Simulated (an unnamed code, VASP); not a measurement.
# SiGeO4 (amorphous 50SiO2-50GeO2 (mol %)): VASP beside the unnamed code

Aim: how closely do two programs agree when they are given the same cell, functional and k mesh? The cell is taken from a series of runs on this material, whose earlier steps may have relaxed, scaled, displaced or heated it; both programs get it as it stands.

Program: the unnamed code. Level of theory: plane waves, with VASP 6.6.1 beside it; PBE. Results are calculated unless marked as measured.

**1. The structure**

The cell holds 96 atoms: 16 Si, 16 Ge and 64 O. Its edges and angles: a = 10.980 Å, b = 11.078 Å, c = 11.503 Å, α = 91.5°, β = 91.0°, γ = 91.6°. As first built, before any earlier steps moved the atoms or strained the cell (in the runner's words): 96 atoms (16 Si, 16 Ge, 64 O) placed at random at 2.94 g/cm^3, melted at 5000 K for 10 ps at fixed volume with the Morse and Coulomb pair potential with partial charges (Pedone, Malavasi, Menziani, Cormack and Segre, J. Phys. Chem. B 110, 11780 (2006)). Quenched from 5000 K to 300 K at 50 K/ps and fixed volume, held 5 ps, then minimised at fixed cell.

**2. The unnamed code: single point, PBE**

The unnamed code runs on its default PAW (the set named soft_2) files.

A single point takes one fixed geometry, so differences don't come from the geometry; what else differs is listed under the comparison.

The input, input.yaml:

```yaml
crystal:
  lattice:
    - [10.97876, -0.15559, -0.09718]
    - [-0.15559, 11.07587, -0.14592]
    - [-0.09718, -0.14592, 11.50122]
  atoms:
    - { symbol: Si, position: [0.49539, 0.23535, 0.64042] }
    - { symbol: Si, position: [0.45471, 0.15464, 0.89405] }
    - { symbol: Si, position: [0.82764, 0.11862, 0.68593] }
    - { symbol: Si, position: [0.22315, 0.96264, 0.2216] }
    - { symbol: Si, position: [0.71909, 0.88688, 0.73154] }
    - { symbol: Si, position: [0.10358, 0.84213, 0.43713] }
    - { symbol: Si, position: [0.45883, 0.61063, 0.37786] }
    - { symbol: Si, position: [0.80222, 0.3102, 0.89996] }
    - { symbol: Si, position: [0.09515, 0.75642, 0.98327] }
    - { symbol: Si, position: [0.03275, 0.36129, 0.02084] }
    - { symbol: Si, position: [0.71729, 0.70868, 0.13759] }
    - { symbol: Si, position: [0.61561, 0.4746, 0.7678] }
    - { symbol: Si, position: [0.08241, 0.46094, 0.62512] }
    - { symbol: Si, position: [0.85686, 0.33678, 0.51694] }
    - { symbol: Si, position: [0.85093, 0.8921, 0.978] }
    - { symbol: Si, position: [0.53105, 0.5086, 0.13182] }
    - { symbol: Ge, position: [0.09705, 0.98452, 0.66944] }
    - { symbol: Ge, position: [0.6759, 0.53781, 0.52869] }
    - { symbol: Ge, position: [0.20524, 0.22969, 0.62904] }
    - { symbol: Ge, position: [0.05214, 0.23572, 0.37065] }
    - { symbol: Ge, position: [0.55143, 0.15677, 0.37214] }
    - { symbol: Ge, position: [0.64218, 0.23282, 0.1079] }
    - { symbol: Ge, position: [0.81591, 0.79051, 0.50017] }
    - { symbol: Ge, position: [0.30158, 0.22958, 0.26682] }
    - { symbol: Ge, position: [0.17359, 0.58461, 0.41241] }
    - { symbol: Ge, position: [0.5872, 0.86356, 0.34982] }
    - { symbol: Ge, position: [0.99734, 0.08913, 0.13193] }
    - { symbol: Ge, position: [0.17607, 0.7058, 0.7583] }
    - { symbol: Ge, position: [0.31916, 0.36118, 0.01894] }
    - { symbol: Ge, position: [0.47953, 0.72478, 0.81577] }
[... 60 atom lines left out ...]
    - { symbol: O, position: [0.69944, 0.40915, 0.86598] }
    - { symbol: O, position: [0.43804, 0.26449, 0.34332] }
    - { symbol: O, position: [0.52784, 0.55483, 0.26669] }
    - { symbol: O, position: [0.95524, 0.81979, 0.432] }
    - { symbol: O, position: [0.5241, 0.57203, 0.8294] }
    - { symbol: O, position: [0.62478, 0.60654, 0.0756] }
kpoints:
  mp_grid: { grid: [1, 1, 1] }
hamiltonian:
  xc: pbe
scf:
  occupations: { method: fermi_dirac, width: 0.025 }
output:
  forces: true
  stress: true
  populations: true
  dos:
    method: { smearing: { sigma: 0.08 } }
    de: 0.05
    projected: { site_lists: { Ge: [Ge], O: [O], Si: [Si] } }
  eigenvalues: true
  write_density: true
  write_potential: true
  volumetric_format: npy
```

Started as:

```console
dft run input.yaml --threads 4 --pin off --max-ram 8192MiB --backend cpu --events-out ev --progress --plain --runs-dir out
```

Numbers of over 12 decimals in the logs are rounded to 6 here.

Output:

```text
Engine: dft, aarch64-unknown-linux-gnu
Pseudopotentials: kind: paw
Pseudopotential: Si, paw, valence charge 4, recommended cutoff 420 eV (normal), Si.paw
Pseudopotential: Ge, paw, valence charge 14, recommended cutoff 420 eV (normal), Ge.paw
Pseudopotential: O, paw, valence charge 6, recommended cutoff 420 eV (normal), O.paw
Functional definition: PBE
  parameter kappa = 0.804
  parameter beta = 0.066725
  exchange = pbe_x(kappa = kappa, mu = beta*pi^2/3)
  correlation = pbe_c(beta = beta)
Crystal: 96 atoms, lattice volume = 1397.919 Å³
Basis set: ecut = 420 eV, 27377 PW (Γ), exchange–correlation on 150×150×160 points (8 copies of the dense FFT grid, shifted against one another)
Bands: 432, of which v1, the nominal top of the filled ones, is band 336 counted from 1 (335 counted from 0)
Symmetry: 1 space group operations
Space group: P1 (ITA 1), of the structure as read, at distance tolerance 1.1e-4 Å
k-points: 1
Non-local potential: Si, projectors of the file, l = 0: 2, l = 1: 2, l = 2: 2
Non-local potential: Ge, projectors of the file, l = 0: 2, l = 1: 2, l = 2: 3, l = 3: 1
Non-local potential: O, projectors of the file, l = 0: 2, l = 1: 2, l = 2: 1
PAW form: soft (Blöchl's): semilocal exchange-correlation on the pseudo side does not see the compensation charge
PAW one-centre angular grid: Si, 110 points (default); XC on 64 Gauss nodes
PAW one-centre angular grid: Ge, 590 points (default); XC on 64 Gauss nodes
PAW one-centre angular grid: O, 110 points (default); XC on 64 Gauss nodes
Initial density: superposition of atomic densities (neutral atoms: chi_scale 0, normalization atom), corrected by the library's trained network
Initial wavefunctions: pseudopotential atomic-orbital guess
Functional: x = pbe(κ = 0.804, μ = 0.219515), c = pbe(β = 0.066725)
SCF iter   1: F=—  HF=-115252.227633 eV  |F-HF|=—  |Δ(HF+E_count)|=         —  Δρ=2.23e-3  dr2=7.89e-2  ethr=1.77e-3  ⟨swp⟩=5.0  Hψ=1734  notcnv=0  defer=75
preconditioner: auto → Resta (q_TF=auto, 2.415 Å⁻¹)  ε∞=2.8  [insulator: Δε(μ)=3.359 eV  Ē_g=19.312 eV  σ=0.025 eV  W_gap=1.00  n_scr=336 (ndim 8)  ℏωp=25.7 eV  f_vac=0.221  D(μ)=0.00/eV (n_scr^D=0)  ε∞_Penn≈2.8]
SCF iter   2: F=—  HF=-115252.237789 eV  |F-HF|=—  |Δ(HF+E_count)|=   1.02e-2  Δρ=1.12e-3  dr2=1.64e-2  ethr=1.17e-5  ⟨swp⟩=2.0  Hψ=840  notcnv=0  defer=89
SCF iter   3: F=—  HF=-115252.239927 eV  |F-HF|=—  |Δ(HF+E_count)|=   2.14e-3  Δρ=4.86e-4  dr2=4.13e-3  ethr=2.45e-6  ⟨swp⟩=2.0  Hψ=685  notcnv=0  defer=89
SCF iter   4: F=—  HF=-115252.239842 eV  |F-HF|=—  |Δ(HF+E_count)|=   8.50e-5  Δρ=1.55e-4  dr2=3.98e-4  ethr=6.15e-7  ⟨swp⟩=2.0  Hψ=530  notcnv=0  defer=89
SCF iter   5: F=—  HF=-115252.239817 eV  |F-HF|=—  |Δ(HF+E_count)|=   2.44e-5  Δρ=9.35e-5  dr2=1.17e-4  ethr=5.92e-8  ⟨swp⟩=2.0  Hψ=677  notcnv=0  defer=89
SCF iter   6: F=—  HF=-115252.239809 eV  |F-HF|=—  |Δ(HF+E_count)|=   7.94e-6  Δρ=3.23e-5  dr2=1.40e-5  ethr=1.75e-8  ⟨swp⟩=2.0  Hψ=677  notcnv=0  defer=89
SCF iter   7: F=—  HF=-115252.238479 eV  |F-HF|=—  |Δ(HF+E_count)|=   1.33e-3  Δρ=1.23e-5  dr2=2.06e-6  ethr=2.08e-9  ⟨swp⟩=2.0  Hψ=688  notcnv=0  defer=89
SCF iter   8: F=—  HF=-115252.238480 eV  |F-HF|=—  |Δ(HF+E_count)|=   9.04e-7  Δρ=7.08e-6  dr2=6.37e-7  ethr=3.07e-10  ⟨swp⟩=2.0  Hψ=677  notcnv=0  defer=89
SCF iter   9: F=-115252.238480 eV  HF=-115252.238480 eV  |F-HF|=6.26e-10  |Δ(HF+E_count)|=  8.15e-10  Δρ=1.87e-6  dr2=4.73e-8  ethr=1.49e-11  ⟨swp⟩=15.0  Hψ=3613  notcnv=0
SCF 1 converged in 9 iterations: F = -115252.238480 eV  dr2 = 4.73e-8
  greatest PAW one-centre occupation: 0.999 electrons in one spin orbital (limit 2), on the Ge atom at site 23 (counted from 0), in its partial waves of l = 2
[...]
atom  59  O      0.00020414     0.00308355    -0.00223816
  atom  60  O     -0.00075454    -0.00181337    -0.00246293
  atom  61  O     -0.00163564     0.00009261     0.00112395
  atom  62  O     -0.00318746     0.00322080    -0.00106370
  atom  63  O      0.00045402    -0.00618351    -0.00066939
  atom  64  O      0.00139847    -0.00214471     0.00195492
  atom  65  O     -0.00322610    -0.00317701     0.00165377
  atom  66  O     -0.00227017    -0.00386219     0.00111391
  atom  67  O      0.00800652     0.00126268     0.00233087
  atom  68  O     -0.00000997    -0.00066798     0.00277998
  atom  69  O     -0.00017438    -0.00366696    -0.00081199
  atom  70  O     -0.00073625    -0.00305793     0.00101198
  atom  71  O     -0.00180378     0.00319559     0.00219976
  atom  72  O     -0.00105106     0.00220835    -0.00031710
  atom  73  O      0.00258264    -0.00263633    -0.00220405
  atom  74  O      0.00156615    -0.00300412    -0.00120063
  atom  75  O      0.00250422    -0.00344829     0.00067197
  atom  76  O     -0.00261073    -0.00059279     0.00427826
  atom  77  O     -0.00170620     0.00302879     0.00395076
  atom  78  O      0.00177478     0.00427825    -0.00189287
  atom  79  O     -0.00051235    -0.00146885    -0.00095071
  atom  80  O     -0.00085162    -0.00452142    -0.00228619
  atom  81  O      0.00248687     0.00048426     0.00030401
  atom  82  O     -0.00004738    -0.00393317     0.00079077
[...]
atom  89  O     -0.00243392     0.00001328     0.00186379
  atom  90  O     -0.00021225     0.00284875     0.00339182
  atom  91  O     -0.00483138     0.00309779    -0.00299196
  atom  92  O      0.00142316    -0.00125365    -0.00017596
  atom  93  O      0.00367767    -0.00257307    -0.00567996
  atom  94  O      0.00136004     0.00225165    -0.00153921
  atom  95  O      0.00019608     0.00012945     0.00041763
  atom  96  O      0.00061857     0.00457144     0.00015030
  max |Σ_I F_I| component: 5.21e-5 eV/Å
--- Stress (GPa, compression-positive) ---
       -0.035684      -0.001078      -0.010920
       -0.001077      -0.028503      -0.015317
       -0.010919      -0.015316       0.001426
  P = ⅓ Tr σ = -0.0209 GPa (-0.209 kbar)
--- Band table (eV) ---
  k-point 0: bands = [... 332 lower, 2.1576, 2.2394, 2.2835, 2.3991, 5.7226, 6.3901, 6.9048, 7.1737, ... 92 higher]
--- Löwdin populations: 96 sites ---
  site symbol       q [e]
     0     Si      2.2319
     1     Si      2.2564
     2     Si      2.2296
     3     Si      2.2527
     4     Si      2.2345
     5     Si      2.2447
     6     Si      2.2378
     7     Si      2.2284
     8     Si      2.2494
     9     Si      2.2380
    10     Si      2.2280
    11     Si      2.2383
    12     Si      2.2501
    13     Si      2.2498
    14     Si      2.2084
    15     Si      2.2261
    16     Ge     12.3686
    17     Ge     12.3868
    18     Ge     12.3879
    19     Ge     12.4102
    20     Ge     12.3926
    21     Ge     12.3652
    22     Ge     12.3883
    23     Ge     12.4187
[...]
88      O      6.7732
    89      O      6.7210
    90      O      6.7797
    91      O      6.7135
    92      O      6.7988
    93      O      6.7595
    94      O      6.7462
    95      O      6.7733
  spilling = 0.008519 (of n_electrons = 672.000000)
```

The job ended after 23 s (4 threads of Arm Neoverse V2, shared host; peak memory 1.9 GiB).

**3. VASP: single point, PBE**

The same cell, functional, mesh and smearing now go to VASP, with its own data sets.

Lines of VASP's logs that name or quote its potential files are left out.

The input, INCAR:

```
SYSTEM = SiGeO4
PREC = Accurate
ENCUT = 600
EDIFF = 1E-06
NELM = 120
ISMEAR = -1
SIGMA = 0.025
LREAL = Auto
ALGO = Normal
GGA = PE
NBANDS = 408
LORBIT = 11
LWAVE = .FALSE.
LCHARG = .FALSE.
ISIF = 2
LASPH = .TRUE.
GGA_COMPAT = .FALSE.
EFERMI = MIDGAP
NCORE = 2
```

The input, POSCAR:

```
SiGeO4
1.0
   10.9787600000     -0.1555900000     -0.0971800000
   -0.1555900000     11.0758700000     -0.1459200000
   -0.0971800000     -0.1459200000     11.5012200000
Si Ge O
16 16 64
Direct
    0.4953900000      0.2353500000      0.6404200000
    0.4547100000      0.1546400000      0.8940500000
    0.8276400000      0.1186200000      0.6859300000
    0.2231500000      0.9626400000      0.2216000000
    0.7190900000      0.8868800000      0.7315400000
    0.1035800000      0.8421300000      0.4371300000
    0.4588300000      0.6106300000      0.3778600000
    0.8022200000      0.3102000000      0.8999600000
    0.0951500000      0.7564200000      0.9832700000
    0.0327500000      0.3612900000      0.0208400000
    0.7172900000      0.7086800000      0.1375900000
    0.6156100000      0.4746000000      0.7678000000
    0.0824100000      0.4609400000      0.6251200000
    0.8568600000      0.3367800000      0.5169400000
    0.8509300000      0.8921000000      0.9780000000
    0.5310500000      0.5086000000      0.1318200000
    0.0970500000      0.9845200000      0.6694400000
    0.6759000000      0.5378100000      0.5286900000
    0.2052400000      0.2296900000      0.6290400000
    0.0521400000      0.2357200000      0.3706500000
    0.5514300000      0.1567700000      0.3721400000
    0.6421800000      0.2328200000      0.1079000000
    0.8159100000      0.7905100000      0.5001700000
    0.3015800000      0.2295800000      0.2668200000
    0.1735900000      0.5846100000      0.4124100000
    0.5872000000      0.8635600000      0.3498200000
    0.9973400000      0.0891300000      0.1319300000
    0.1760700000      0.7058000000      0.7583000000
    0.3191600000      0.3611800000      0.0189400000
    0.4795300000      0.7247800000      0.8157700000
[... 60 atom lines left out ...]
    0.6994400000      0.4091500000      0.8659800000
    0.4380400000      0.2644900000      0.3433200000
    0.5278400000      0.5548300000      0.2666900000
    0.9552400000      0.8197900000      0.4320000000
    0.5241000000      0.5720300000      0.8294000000
    0.6247800000      0.6065400000      0.0756000000
```

The input, KPOINTS:

```
Automatic mesh
0
Gamma
1 1 1
0 0 0
```

The projector-augmented-wave data sets are Si, Ge_d and O (PBE family, release 64).

Started as:

```console
mpirun -np 8 vasp_gam
```

Output:

```text
[banner, memory and clock lines left out]
running    8 mpi-ranks, on    1 nodes
[...]
LDA part: xc-table for (Slater+PW92), standard interpolation
 POSCAR, INCAR and KPOINTS ok, starting setup
[...]
entering main loop
       N       E                     dE             d eps       ncg     rms          rms(c)
DAV:   1     0.220235273868E+05    0.22024E+05   -0.24803E+05  1112   0.383E+03
DAV:   2     0.456284030448E+04   -0.17461E+05   -0.16372E+05   872   0.117E+03
DAV:   3    -0.155307653617E+03   -0.47181E+04   -0.44397E+04   896   0.382E+02
DAV:   4    -0.747110601822E+03   -0.59180E+03   -0.58020E+03   960   0.157E+02
[...]
DAV:  17    -0.679722305247E+03    0.21244E-05   -0.33423E-05  1200   0.253E-02    0.464E-03
DAV:  18    -0.679722305193E+03    0.53784E-07   -0.10960E-05   880   0.158E-02    0.387E-03
DAV:  19    -0.679722305295E+03   -0.10130E-06   -0.39966E-06   656   0.770E-03
   1 F= -.67972231E+03 E0= -.67972231E+03  d E =0.000000E+00
```

OUTCAR, selected parts (step 3):

```text
  FREE ENERGIE OF THE ION-ELECTRON SYSTEM (eV)
  ---------------------------------------------------
  free  energy   TOTEN  =      -679.7223052947 eV

  energy  without entropy=     -679.7223052947  energy(sigma->0) =     -679.72230529
```

The run ends at a pressure of -0.33 GPa, with forces up to 0.10 eV/Å.

**4. Differences**

Known differences besides the potentials themselves: the cutoff is 420 eV in the unnamed code and 600 eV in VASP (PREC = Accurate, projectors in real space). Total energies have different zeros and are not compared.

The two programs side by side:

```
              quantity  unnamed  VASP  difference
        pressure (GPa)   -0.02  -0.33       +0.31
gap on the k mesh (eV)   3.324  3.296      +0.027
```

Forces on 7 of the 96 atoms, those with the largest forces and the largest differences (eV/Å; atoms numbered as in POSCAR):

```csv
atom,"unnamed code x, y, z","VASP x, y, z"
O36,"0.003, 0.000, 0.002","0.079, -0.022, 0.025"
O38,"-0.003, 0.004, 0.000","0.036, -0.095, -0.019"
O43,"0.000, 0.005, 0.001","0.048, 0.063, 0.042"
O48,"0.001, -0.005, 0.001","-0.025, -0.072, 0.044"
O72,"-0.001, 0.002, 0.000","-0.077, 0.013, 0.034"
O85,"0.003, 0.000, -0.001","-0.082, -0.013, 0.020"
O88,"0.000, -0.004, -0.002","0.090, 0.027, 0.029"
```

The forces differ by 29 meV/Å r.m.s., where the r.m.s. force is 0.003 eV/Å in the unnamed code and 0.029 eV/Å in VASP: the atoms lie near their places of rest in the unnamed code, so a percentage would say little (all taken over all components). A gap on the mesh is an upper bound, since the band edges may lie between its points.

**5. Summary of results**

- r.m.s. force difference (single point, PBE): 29 meV/Å

What this shows: The r.m.s. force difference is 29 meV/Å (single point, PBE), beyond the 12 meV/Å picked in this series as the mark of a large difference. What causes the difference of the single point, PBE pair stays open here. How closely two codes agree says nothing of how well the functional describes the real material.

[Lines on the potential files, build, host, timing and source positions are cut from VASP's logs without a mark.]

[Logs are printed without paths, hosts, clocks, repeated set-up lines and the standing remarks that a program may print on its own settings, such as how far it seeks lower states.]

[Hosts, paths, dates, database ids (printed as entryN), source tags and the programs' standing remarks are cut or masked in the printed files.]

[VASP runs that did not converge can be left out without a line of their own.]
